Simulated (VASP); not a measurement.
# BaGa2H2 (P-3m1) in VASP: notebook

BaGa2H2 is run at these levels: r2SCAN; tasks: single point.

Program: VASP 6.6.1. These are calculated values, not measurements. Logs are shortened: lines on timing, memory, paths and dates and some standing lists are left out, and cuts for length are marked.

## (1) The cell of the first run

Symmetry: P-3m1, No. 164, trigonal system. Conventional cell: a = 4.393 Å, b = 4.393 Å, c = 4.752 Å, α = 90.00°, β = 90.00°, γ = 120.00°. Within 3.4 Å of Ba (site symmetry -3m) lie 6 H at 2.60 Å and 6 Ga at 3.37 Å. Ga (site symmetry 3m) has 1 H at 1.64 Å within 2.2 Å. Within 2.2 Å of H (site symmetry 3m) lie 1 Ga at 1.64 Å.

## (2) Single point, r2SCAN (strain -0.030 along x and y, -0.030 along z)

POSCAR reads:

```
BaGa2H2
1.0
    4.3927408896      0.0000000000      0.0000000000
   -2.1963704448      3.8042252027      0.0000000000
    0.0000000000      0.0000000000      4.7521270000
Ba Ga H
1 2 2
Direct
    0.0000000000      0.0000000000      0.0000000000
    0.3333333333      0.6666666667      0.4680000000
    0.6666666667      0.3333333333      0.5320000000
    0.3333333333      0.6666666667      0.1232000000
    0.6666666667      0.3333333333      0.8768000000
```

INCAR.step1 reads:

```
  PREC = Accurate
  ENCUT = 520
  ISMEAR = 0
  SIGMA = 0.15
  LREAL = F
  LASPH = T
  NELM = 100
  NBANDS = 27
  GGA = PE
  ALGO = Normal
  EDIFF = 1E-4
  LWAVE = T
  LCHARG = F
```

INCAR.step2 reads:

```
  PREC = Accurate
  ENCUT = 520
  EDIFF = 1E-6
  ISMEAR = 0
  SIGMA = 0.15
  LREAL = F
  LASPH = T
  NELM = 100
  ALGO = Normal
  ISIF = 2
  LWAVE = F
  LCHARG = F
  METAGGA = R2SCAN
  LMIXTAU = T
  NBANDS = 27
  ISTART = 1
```

KPOINTS reads:

```
Automatic mesh
0
Gamma
  12 12 10
```

Potentials or basis: VASP PAW PBE potentials, release 64 (Ba_sv, Ga_d, H).

Launch:

```console
> cat potpaw_PBE.64/Ba_sv/POTCAR potpaw_PBE.64/Ga_d/POTCAR potpaw_PBE.64/H/POTCAR > POTCAR
> cp INCAR.step1 INCAR
> mpirun -np 1 vasp_std > vasp.out
> cp INCAR.step2 INCAR
> mpirun -np 1 vasp_std > vasp.out
```

OUTCAR:

```text
PREC = Accurate
   ENCUT = 520
   EDIFF = 1E-6
   ISMEAR = 0
   LREAL = F
   LASPH = T
   NELM = 100
   ISIF = 2
   METAGGA = R2SCAN
   ISTART = 1

 ion  position               nearest neighbor table
   1  0.000  0.000  0.000-   4 2.60   5 2.60   5 2.60   4 2.60   5 2.60   4 2.60   2 3.37   3 3.37
                             2 3.37   3 3.37   3 3.37   2 3.37   3 3.58   2 3.58   3 3.58   2 3.58
   2  0.333  0.667  0.468-   4 1.64   3 2.55   3 2.55   3 2.55   1 3.37   1 3.37   1 3.37   1 3.58
                             1 3.58   1 3.58
   3  0.667  0.333  0.532-   5 1.64   2 2.55   2 2.55   2 2.55   1 3.37   1 3.37   1 3.37   1 3.58
                             1 3.58   1 3.58
   4  0.333  0.667  0.123-   2 1.64   1 2.60   1 2.60   1 2.60
   5  0.667  0.333  0.877-   3 1.64   1 2.60   1 2.60   1 2.60

  LATTYP: Found a hexagonal cell.
 ALAT       =     4.3927408896
 C/A-ratio  =     1.0818136374

  Lattice vectors:

 A1 = (   4.3927408896,   0.0000000000,   0.0000000000)
 A2 = (  -2.1963704448,   3.8042252027,   0.0000000000)
 A3 = (   0.0000000000,   0.0000000000,   4.7521270000)

Analysis of symmetry for initial positions (statically):
=====================================================================
 Subroutine PRICEL returns:
 Original cell was already a primitive cell.

 Routine SETGRP: Setting up the symmetry group for a
 hexagonal supercell.

 Subroutine GETGRP returns: Found 12 space group operations
 (whereof 12 operations were pure point group operations)
 out of a pool of 24 trial point group operations.

The static configuration has the point symmetry D_3d.

Analysis of symmetry for dynamics (positions and initial velocities):
=====================================================================
 Subroutine PRICEL returns:
 Original cell was already a primitive cell.

 Routine SETGRP: Setting up the symmetry group for a
 hexagonal supercell.

 Subroutine GETGRP returns: Found 12 space group operations
 (whereof 12 operations were pure point group operations)
 out of a pool of 24 trial point group operations.

The dynamic configuration has the point symmetry D_3d.

 Subroutine INISYM returns: Found 12 space group operations
 (whereof 12 operations are pure point group operations),
 and found     1 'primitive' translations

----------------------------------------------------------------------------------------

                                     Primitive cell

  volume of cell :      79.4127

  direct lattice vectors                    reciprocal lattice vectors
     4.392740890  0.000000000  0.000000000     0.227648301  0.131432808  0.000000000
    -2.196370445  3.804225203  0.000000000     0.000000000  0.262865616  0.000000000
     0.000000000  0.000000000  4.752127000     0.000000000  0.000000000  0.210432087

  length of vectors
     4.392740890  4.392740890  4.752127000     0.262865616  0.262865616  0.210432087

  position of ions in fractional coordinates (direct lattice)
     0.000000000  0.000000000  0.000000000
     0.333333333  0.666666667  0.468000000
     0.666666667  0.333333333  0.532000000
     0.333333333  0.666666667  0.123200000
     0.666666667  0.333333333  0.876800000

  ion indices of the primitive-cell ions
   primitive index   ion index
                 1           1
                 2           2
                 3           3
                 4           4
                 5           5

----------------------------------------------------------------------------------------

 KPOINTS: Automatic mesh

Automatic generation of k-mesh.
 Grid dimensions read from file:
 generate k-points for:   12   12   10

 Generating k-lattice:

  Cartesian coordinates                     Fractional coordinates (reciprocal lattice)
     0.018970692  0.010952734  0.000000000     0.083333333  0.000000000  0.000000000
     0.000000000  0.021905468  0.000000000     0.000000000  0.083333333  0.000000000
     0.000000000  0.000000000  0.021043209     0.000000000  0.000000000  0.100000000

  Length of vectors
     0.021905468  0.021905468  0.021043209

  Shift w.r.t. Gamma in fractional coordinates (k-lattice)
     0.000000000  0.000000000  0.000000000

 Subroutine IBZKPT returns following result:
 ===========================================

 Found    162 irreducible k-points:

 Following reciprocal coordinates:
            Coordinates               Weight
  0.000000  0.000000  0.000000      1.000000
  0.083333 -0.000000  0.000000      6.000000
  0.166667 -0.000000  0.000000      6.000000
  0.250000 -0.000000  0.000000      6.000000
  0.333333  0.000000  0.000000      6.000000
  0.416667 -0.000000  0.000000      6.000000
[... 16 lines left out ...]
  0.166667 -0.000000  0.100000      6.000000
  0.000000  0.166667  0.100000      6.000000
 [... further k-points ...]
   k-points           NKPTS =    162   k-points in BZ     NKDIM =    162   number of bands    NBANDS=     27
   number of dos      NEDOS =    301   number of ions     NIONS =      5
   total plane-waves  NPLWV =  46656
   dimension x,y,z NGX =    36 NGY =   36 NGZ =   36
   dimension x,y,z NGXF=    72 NGYF=   72 NGZF=   72
   ions per type =               1   2   2
   NGX,Y,Z   is equivalent  to a cutoff of  13.62, 13.62, 12.59 a.u.
   NGXF,Y,Z  is equivalent  to a cutoff of  27.25, 27.25, 25.19 a.u.
 SYSTEM =  unknown system
   PREC   = accura    normal or accurate (medium, high low for compatibility)
   ISTART =      1    job   : 0-new  1-cont  2-samecut
   ICHARG =      0    charge: 1-file 2-atom 10-const
   ISPIN  =      1    spin polarized calculation?
   LNONCOLLINEAR =      F non collinear calculations
   LSORBIT =      F    spin-orbit coupling
   LASPH  =      T    aspherical Exc in radial PAW
   ENCUT  =  520.0 eV  38.22 Ry    6.18 a.u.   8.17  8.17  8.84*2*pi/ulx,y,z
   NELM   =    100;   NELMIN=  2; NELMDL=  0     # of ELM steps
   EDIFF  = 0.1E-05   stopping-criterion for ELM
   LREAL  =      F    real-space projection
   EDIFFG = 0.1E-04   stopping-criterion for IOM
   NSW    =      0    number of steps for IOM
   IBRION =     -1    ionic relax: 0-MD 1-quasi-New 2-CG
   NFREE  =      0    steps in history (QN), initial steepest desc. (CG)
   ISIF   =      2    stress and relaxation
   ISYM   =      2    0-nonsym 1-usesym 2-fastsym
   POTIM  = 0.5000    time-step for ionic-motion
   TEBEG  =    0.0;   TEEND  =   0.0 temperature during run
   PSTRESS=    0.0 pullay stress
   NELECT =      38.0000    total number of electrons
   NUPDOWN=      -1.0000    fix difference up-down
   EMIN   =  10.00;   EMAX   =-10.00  energy-range for DOS
   EFERMI =   0.00;   METHOD = LEGACY
   ISMEAR =     0;   SIGMA  =   0.15  broadening in eV -4-tet -1-fermi 0-gaus
   EFERMI_NEDOS =   21; number of points for ismear=-14 and -15
   IALGO  =     38    algorithm
   IMIX   =      4    mixing-type and parameters
     AMIX     =   0.40;   BMIX     =  1.00
     AMIX_MAG =   1.60;   BMIX_MAG =  1.00
  volume/ion in A,a.u.               =      15.88       107.18
  Fermi-wavevector in a.u.,A,eV,Ry     =   1.280480  2.419756 22.308502  1.639629
  Thomas-Fermi vector in A             =   2.412905
   LORBIT       =      0    0 simple, 1 ext, 2 COOP (PROOUT), +10 PAW based schemes
   METAGGA = R2SCAN    functional components
   LHFCALC =     F    Hartree Fock is set to
   AEXX    =    0.0000 exact exchange contribution
   IVDW    =     0    specifies the selected vdW correction
   LEPSILON=     F    determine dielectric tensor
   LRPA    =     F    only Hartree local field effects (RPA)
 non-spin polarized calculation
 Gauss-broadening in eV      SIGMA  =   0.15
  energy-cutoff  :      520.00
  volume of cell :       79.41
 maximum number of plane-waves:      2162
 NGX is ok and might be reduce to    36
   NGX = 17   NGY = 17   NGZ = 17

 number of electron      37.9999999 magnetization

 Free energy of the ion-electron system (eV)
  ---------------------------------------------------
  ext. energy  EPLUGINS =         0.00000000
  ---------------------------------------------------
  free energy    TOTEN  =       -58.74439850 eV

  energy without entropy =      -58.74181676  energy(sigma->0) =      -58.74310763

 E-fermi :   4.2630     XC(G=0): -10.8580

 val. band max:        4.2330169455   @ k =   0.4167  -0.0000   0.1000
 cond. band min:       4.2685110940   @ k =   0.0833  -0.0000   0.4000
 fundamental gap:      0.0354941485
 Fermi energy:         4.2629693064

 k-point     1 :       0.0000    0.0000    0.0000
  band No.  band energies     occupation
      1     -24.4558      2.00000
      2     -11.1067      2.00000
      3     -10.9413      2.00000
      4     -10.9413      2.00000
      5     -10.9358      2.00000
      6     -10.9358      2.00000
[... 19 lines left out ...]
     26       9.0463      0.00000
     27       9.0463      0.00000

 k-point     2 :       0.0833   -0.0000    0.0000
  band No.  band energies     occupation
      1     -24.4523      2.00000
      2     -11.1060      2.00000
      3     -10.9627      2.00000
      4     -10.9604      2.00000
      5     -10.9275      2.00000
      6     -10.9272      2.00000
[... 19 lines left out ...]
     26       9.0831      0.00000
     27       9.6213      0.00000

 k-point     3 :       0.1667   -0.0000    0.0000
  band No.  band energies     occupation
      1     -24.4429      2.00000
      2     -11.1044      2.00000
      3     -10.9968      2.00000
      4     -10.9866      2.00000
      5     -10.9277      2.00000
      6     -10.9198      2.00000
[... 594 lines left out ...]
      1     -24.4420      2.00000
      2     -11.1025      2.00000
      3     -10.9951      2.00000
      4     -10.9892      2.00000
      5     -10.9272      2.00000
      6     -10.9211      2.00000
[... 19 lines left out ...]
     26       9.2787      0.00000
     27      10.7459      0.00000

 k-point    24 :       0.0000    0.1667    0.1000
  band No.  band energies     occupation
      1     -24.4420      2.00000
      2     -11.1027      2.00000
      3     -10.9994      2.00000
      4     -10.9853      2.00000
      5     -10.9291      2.00000
      6     -10.9191      2.00000
[... 19 lines left out ...]
     26       9.9255      0.00000
     27      10.1356      0.00000

 [... further k-points ...]

------------------------ aborting loop because EDIFF is reached ----------------------------------------

  FORCE on cell =-STRESS in cart. coord.  units (eV):
  Direction    XX          YY          ZZ          XY          YZ          ZX
  --------------------------------------------------------------------------------------
  -------------------------------------------------------------------------------------
  Total        3.2216464      3.2216464      3.1352231      0.0000000      0.0000000      0.0000000
  in kB       64.9977927     64.9977927     63.2541736      0.0000000      0.0000000      0.0000000
  external PRESSURE =      64.4165864 kB  Pullay stress =       0.0000000 kB

 VOLUME and BASIS-vectors are now :
 -----------------------------------------------------------------------------
  energy-cutoff  :      520.00
  volume of cell :       79.41
      direct lattice vectors                 reciprocal lattice vectors
     4.392740890  0.000000000  0.000000000     0.227648301  0.131432808  0.000000000
    -2.196370445  3.804225203  0.000000000     0.000000000  0.262865616  0.000000000
     0.000000000  0.000000000  4.752127000     0.000000000  0.000000000  0.210432087

 POSITION                                       TOTAL-FORCE (eV/Angst)
 -----------------------------------------------------------------------------------
      0.00000      0.00000      0.00000         0.000000      0.000000      0.000000
     -0.00000      2.53615      2.22400         0.000000      0.000000      0.152095
      2.19637      1.26808      2.52813        -0.000000      0.000000     -0.152095
     -0.00000      2.53615      0.58546         0.000000      0.000000     -0.142374
      2.19637      1.26808      4.16666         0.000000     -0.000000      0.142374
 -----------------------------------------------------------------------------------
    total drift:                               -0.000000      0.000000      0.000000

  FREE ENERGIE OF THE ION-ELECTRON SYSTEM (eV)
  ---------------------------------------------------
  free  energy   TOTEN  =       -58.7443984998 eV

  energy  without entropy=      -58.7418167628  energy(sigma->0) =      -58.74310763
```

It took 40 min on 1 thread of Intel Xeon 8259CL, shared host; peak memory 0.43 GiB.

Results:

| Property | Result |
| --- | --- |
| Free energy | -58.7444 eV |
| Pressure | 6.4 GPa |
| Largest force | 0.152 eV/Å |
| Band gap on the k mesh | zero (bands 19 and 20 overlap by 0.62 eV) |

Forces in eV/Å, atoms in the order of the input:
```
Ba   0.000  0.000  0.000
Ga   0.000  0.000  0.152
Ga   0.000  0.000 -0.152
H    0.000  0.000 -0.142
H    0.000  0.000  0.142
```

Caveat: the cell differs from its parent crystal (strain -0.030 along x and y, -0.030 along z); the cell stands under pressure; the PAW data sets were made with another functional, which shifts forces and pressure a little; spin-orbit coupling is left out, which moves the levels of the heavy elements.

## (3) Single point, r2SCAN (strain -0.030 along x and y, -0.015 along z)

Edit POSCAR of step 2 so:

```diff
@@ -4,3 +4,3 @@
    -2.1963704448      3.8042252027      0.0000000000
-    0.0000000000      0.0000000000      4.7521270000
+    0.0000000000      0.0000000000      4.8256135000
 Ba Ga H
```

INCAR.step1 reads:

```
SYSTEM = BaGa2H2
  PREC = Accurate
  ENCUT = 520
  ISMEAR = 0
  SIGMA = 0.15
  LREAL = .False.
  LASPH = .True.
  NELM = 100
  NBANDS = 27
  GGA = PE
  ALGO = Normal
  EDIFF = 1E-4
  LWAVE = .True.
  LCHARG = .False.
```

INCAR.step2 reads:

```
SYSTEM = BaGa2H2
  PREC = Accurate
  ENCUT = 520
  EDIFF = 1E-6
  ISMEAR = 0
  SIGMA = 0.15
  LREAL = .False.
  LASPH = .True.
  NELM = 100
  ALGO = Normal
  ISIF = 2
  LWAVE = .False.
  LCHARG = .False.
  METAGGA = R2SCAN
  LMIXTAU = .True.
  NBANDS = 27
  ISTART = 1
```

KPOINTS reads:

```
regular mesh
0
Gamma
  12 12 10
  0 0 0
```

Potentials or basis: VASP PAW PBE potentials, release 64 (Ba_sv, Ga_d, H).

Launch:

```console
> cat potpaw_PBE.64/Ba_sv/POTCAR potpaw_PBE.64/Ga_d/POTCAR potpaw_PBE.64/H/POTCAR > POTCAR
> cp INCAR.step1 INCAR
> mpirun -np 1 vasp_std > vasp.out
> cp INCAR.step2 INCAR
> mpirun -np 1 vasp_std > vasp.out
```

Run time: 18 min. Hardware: 1 thread of Intel Xeon 8259CL, shared host; peak memory 0.44 GiB.

Results (log left out):

```
Free energy            : -58.7832 eV
Pressure               : 5.3 GPa
Largest force          : 0.060 eV/Å
Band gap on the k mesh : zero (bands 19 and 20 overlap by 0.65 eV)
```

Forces in eV/Å, atoms in the order of the input:
```
Ba   0.000  0.000  0.000
Ga   0.000  0.000 -0.003
Ga   0.000  0.000  0.003
H    0.000  0.000  0.060
H    0.000  0.000 -0.060
```

Stress tensor (GPa, compression positive):
```
6.04 0.00 0.00
0.00 6.04 0.00
0.00 0.00 3.80
```

Levels at points of the mesh, in eV from the Fermi level:
```tsv
k point	band 17	band 18	band 19	band 20	band 21	band 22
(0.00, 0.00, 0.00)	-3.74	-0.56	-0.56	0.63	4.12	4.21
(0.50, 0.00, 0.00)	-3.56	-2.23	-0.96	-0.23	2.48	3.36
(0.00, 0.00, 0.50)	-2.61	0.42	0.42	0.77	1.61	1.61
(0.50, 0.00, 0.50)	-4.46	-3.44	-1.79	2.28	4.56	4.97
```

Caveat: the cell differs from its parent crystal (strain -0.030 along x and y, -0.015 along z); the cell stands under pressure; the PAW data sets were made with another functional, which shifts forces and pressure a little; spin-orbit coupling is left out, which moves the levels of the heavy elements.

The gap in the log of VASP goes by the Fermi energy; the results here count the filled bands.